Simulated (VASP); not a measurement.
# BiPbBrO2 (I4mm) in VASP: a series of runs, part 2 of 2

VASP 6.6.1. The steps go on from the part before.

## 3. Single point, PBEsol

Input file INCAR:

```
SYSTEM = BiPbBrO2
PREC     = Accurate       ! precision mode
ENCUT    = 520            ! plane-wave cutoff, eV
EDIFF    = 1E-6           ! SCF threshold, eV
ISMEAR   = 0              ! smearing method
SIGMA    = 0.05           ! smearing width, eV
LREAL    = .FALSE.        ! projectors in reciprocal space
LASPH    = .TRUE.         ! aspherical terms in the spheres
NELM     = 100            ! most SCF steps
ALGO     = Fast           ! electronic algorithm
ISIF     = 2              ! what is computed and relaxed
LWAVE    = .FALSE.        ! write WAVECAR
LCHARG   = .TRUE.         ! write CHGCAR
GGA      = PS             ! functional
LELF     = .TRUE.         ! ELF
LVHAR    = .TRUE.       
NBANDS   = 32             ! bands
```

Input file KPOINTS:

```
Automatic mesh
0
G
  10 10 10
  0 0 0
```

Input file POSCAR:

```
BiPbBrO2
1.0
   -2.0049510000      2.0049510000      6.5965800000
    2.0049510000     -2.0049510000      6.5965800000
    2.0049510000      2.0049510000     -6.5965800000
Bi Pb Br O
1 1 1 2
Direct
    0.3404330000      0.3404330000      0.0000000000
    0.6521740000      0.6521740000      0.0000000000
    0.9940500000      0.9940500000      0.0000000000
    0.7566710000      0.2566710000      0.5000000000
    0.2566710000      0.7566710000      0.5000000000
```

Potentials or basis: VASP PAW PBE potentials, release 64 (Bi_d, Pb_d, Br, O).

Run with:

```console
cat potpaw_PBE.64/Bi_d/POTCAR potpaw_PBE.64/Pb_d/POTCAR potpaw_PBE.64/Br/POTCAR potpaw_PBE.64/O/POTCAR > POTCAR
mpirun -np 1 vasp_std > vasp.out
```

OUTCAR:

```text
SYSTEM = BiPbBrO2
   PREC = Accurate
   ENCUT = 520
   EDIFF = 1E-6
   ISMEAR = 0
   LREAL = .FALSE.
   LASPH = .TRUE.
   NELM = 100
   ISIF = 2
   GGA = PS

 ion  position               nearest neighbor table
   1  0.340  0.340  0.000-   4 2.29   5 2.29   5 2.29   4 2.29   2 3.77   2 3.77   2 3.77   2 3.77

   2  0.652  0.652  0.000-   5 2.43   4 2.43   4 2.43   5 2.43   1 3.77   1 3.77   1 3.77   1 3.77

   3  0.994  0.994  0.000-
   4  0.757  0.257  0.500-   1 2.29   1 2.29   2 2.43   2 2.43
   5  0.257  0.757  0.500-   1 2.29   1 2.29   2 2.43   2 2.43

  LATTYP: Found a body centered tetragonal cell.
 ALAT       =     4.0099020000
 C/A-ratio  =     3.2901452454

  Lattice vectors:

 A1 = (  -2.0049510000,   2.0049510000,   6.5965800000)
 A2 = (   2.0049510000,  -2.0049510000,   6.5965800000)
 A3 = (   2.0049510000,   2.0049510000,  -6.5965800000)

Analysis of symmetry for initial positions (statically):
=====================================================================
 Subroutine PRICEL returns:
 Original cell was already a primitive cell.

 Routine SETGRP: Setting up the symmetry group for a
 body centered tetragonal supercell.

 Subroutine GETGRP returns: Found  8 space group operations
 (whereof  8 operations were pure point group operations)
 out of a pool of 16 trial point group operations.

The static configuration has the point symmetry C_4v.

Analysis of symmetry for dynamics (positions and initial velocities):
=====================================================================
 Subroutine PRICEL returns:
 Original cell was already a primitive cell.

 Routine SETGRP: Setting up the symmetry group for a
 body centered tetragonal supercell.

 Subroutine GETGRP returns: Found  8 space group operations
[... 128 lines left out ...]
     AMIX     =   0.40;   BMIX     =  1.00
     AMIX_MAG =   1.60;   BMIX_MAG =  1.00
  volume/ion in A,a.u.               =      21.21       143.16
  Fermi-wavevector in a.u.,A,eV,Ry     =   1.256878  2.375155 21.493699  1.579742
  Thomas-Fermi vector in A             =   2.390564
   LORBIT       =      0    0 simple, 1 ext, 2 COOP (PROOUT), +10 PAW based schemes
   GGA     = PS    functional components
   LHFCALC =     F    Hartree Fock is set to
   AEXX    =    0.0000 exact exchange contribution
   IVDW    =     0    specifies the selected vdW correction
   LEPSILON=     F    determine dielectric tensor
   LRPA    =     F    only Hartree local field effects (RPA)
 non-spin polarized calculation
 RMM-DIIS sequential band-by-band and
 Gauss-broadening in eV      SIGMA  =   0.05
  energy-cutoff  :      520.00
  volume of cell :      106.07
 maximum number of plane-waves:      2896
 NGX is ok and might be reduce to    54
   NGX = 27   NGY = 27   NGZ = 27

 number of electron      48.0000006 magnetization

 Free energy of the ion-electron system (eV)
  ---------------------------------------------------
  ext. energy  EPLUGINS =         0.00000000
  ---------------------------------------------------
  free energy    TOTEN  =       -26.63422508 eV

  energy without entropy =      -26.63422508  energy(sigma->0) =      -26.63422508

 E-fermi :   4.1818     XC(G=0): -10.0113

 val. band max:        3.9054806115   @ k =  -0.3000   0.3000   0.3000
 cond. band min:       5.6114169497   @ k =   0.0000   0.0000   0.0000
 fundamental gap:      1.7059363382
 Fermi energy:         4.1817765648

 k-point     1 :       0.0000    0.0000    0.0000
  band No.  band energies     occupation
      1     -18.2599      2.00000
      2     -18.1673      2.00000
      3     -18.1464      2.00000
      4     -18.1464      2.00000
      5     -18.0679      2.00000
      6     -13.9993      2.00000
[... 829 lines left out ...]
     31      12.2421      0.00000
     32      13.6594      0.00000

 [... further k-points ...]

------------------------ aborting loop because EDIFF is reached ----------------------------------------

  FORCE on cell =-STRESS in cart. coord.  units (eV):
  Direction    XX          YY          ZZ          XY          YZ          ZX
  --------------------------------------------------------------------------------------
  -------------------------------------------------------------------------------------
  Total       -2.4180937     -2.4180937     -2.2017205      0.0000000     -0.0000000      0.0000000
  in kB      -36.5255999    -36.5255999    -33.2572569      0.0000000     -0.0000000      0.0000000
  external PRESSURE =     -35.4361522 kB  Pullay stress =       0.0000000 kB

 VOLUME and BASIS-vectors are now :
 -----------------------------------------------------------------------------
  energy-cutoff  :      520.00
  volume of cell :      106.07
      direct lattice vectors                 reciprocal lattice vectors
    -2.004951000  2.004951000  6.596580000     0.000000000  0.249382653  0.075796852
     2.004951000 -2.004951000  6.596580000     0.249382653  0.000000000  0.075796852
     2.004951000  2.004951000 -6.596580000     0.249382653  0.249382653  0.000000000

 POSITION                                       TOTAL-FORCE (eV/Angst)
 -----------------------------------------------------------------------------------
      0.00000      0.00000      4.49139        -0.000000     -0.000000     -0.376820
      0.00000      0.00000      8.60424         0.000000      0.000000      0.425364
      0.00000      0.00000     13.11466        -0.000000     -0.000000     -0.082643
      0.00000      2.00495      3.38630        -0.000000     -0.000000      0.017050
      2.00495      0.00000      3.38630        -0.000000     -0.000000      0.017050
 -----------------------------------------------------------------------------------
    total drift:                               -0.000000     -0.000000      0.000634

  FREE ENERGIE OF THE ION-ELECTRON SYSTEM (eV)
  ---------------------------------------------------
  free  energy   TOTEN  =       -26.6342250813 eV

  energy  without entropy=      -26.6342250813  energy(sigma->0) =      -26.63422508
```

OSZICAR:

```text
N       E                     dE             d eps       ncg     rms          rms(c)
DAV:   1     0.550879457894E+03    0.55088E+03   -0.23554E+04  6536   0.169E+03
DAV:   2     0.469955572006E+02   -0.50388E+03   -0.47604E+03  6768   0.476E+02
DAV:   3    -0.270883091366E+02   -0.74084E+02   -0.70832E+02  8680   0.187E+02
DAV:   4    -0.305351157171E+02   -0.34468E+01   -0.34373E+01  7080   0.429E+01
DAV:   5    -0.306697610615E+02   -0.13465E+00   -0.13463E+00  9536   0.903E+00    0.115E+01
RMM:   6    -0.269858233899E+02    0.36839E+01   -0.12054E+01  8346   0.166E+01    0.553E+00
RMM:   7    -0.266518842161E+02    0.33394E+00   -0.12369E+00  8319   0.107E+01    0.239E+00
RMM:   8    -0.266314180022E+02    0.20466E-01   -0.63469E-01  9403   0.409E+00    0.716E-01
RMM:   9    -0.266322946553E+02   -0.87665E-03   -0.98347E-02  9961   0.245E+00    0.294E-01
RMM:  10    -0.266337448652E+02   -0.14502E-02   -0.19836E-02 10262   0.981E-01    0.122E-01
RMM:  11    -0.266341448133E+02   -0.39995E-03   -0.34914E-03 10863   0.412E-01    0.645E-02
RMM:  12    -0.266342177080E+02   -0.72895E-04   -0.76494E-04 10309   0.172E-01    0.157E-02
RMM:  13    -0.266342234583E+02   -0.57503E-05   -0.12706E-04 10783   0.697E-02    0.770E-03
RMM:  14    -0.266342247353E+02   -0.12770E-05   -0.24065E-05  9453   0.310E-02    0.349E-03
RMM:  15    -0.266342250813E+02   -0.34601E-06   -0.54072E-06  7071   0.152E-02
   1 F= -.26634225E+02 E0= -.26634225E+02  d E =-.658043E-17
```

It took 8.9 min on 1 thread of Intel Xeon 6975P-C (Granite Rapids), shared host; peak memory 0.66 GiB.

What came out:

| Item | Value |
| --- | --- |
| Free energy | -26.6342 eV |
| Pressure | -3.5 GPa |
| Largest force | 0.425 eV/Å |
| Band gap on the k mesh | 1.71 eV, indirect (least direct gap 1.98 eV) |

Forces on the atoms (eV/Å):
```
Bi   0.000  0.000 -0.377
Pb   0.000  0.000  0.425
Br   0.000  0.000 -0.083
O    0.000  0.000  0.017
O    0.000  0.000  0.017
```

Levels at points of the mesh, in eV from the valence-band top:
| k point | band 21 | band 22 | band 23 | band 24 | band 25 | band 26 | band 27 | band 28 |
| --- | --- | --- | --- | --- | --- | --- | --- | --- |
| (0.00, 0.00, 0.00) | -1.37 | -1.03 | -1.03 | -0.28 | 1.71 | 4.64 | 5.32 | 5.32 |
| (0.50, 0.00, 0.00) | -1.26 | -0.99 | -0.79 | -0.10 | 3.44 | 4.50 | 5.23 | 5.26 |
| (0.50, 0.50, 0.00) | -1.73 | -1.17 | -0.98 | -0.40 | 2.42 | 3.94 | 4.67 | 4.83 |
| (0.50, 0.50, 0.50) | -1.28 | -0.97 | -0.97 | -0.50 | 1.87 | 4.30 | 4.64 | 4.64 |

Caveat: the PAW data sets were made with another functional, which shifts forces and pressure a little; spin-orbit coupling is left out, which as a rule narrows the gap of such compounds by several tenths of an eV. A k mesh can miss the band edges.
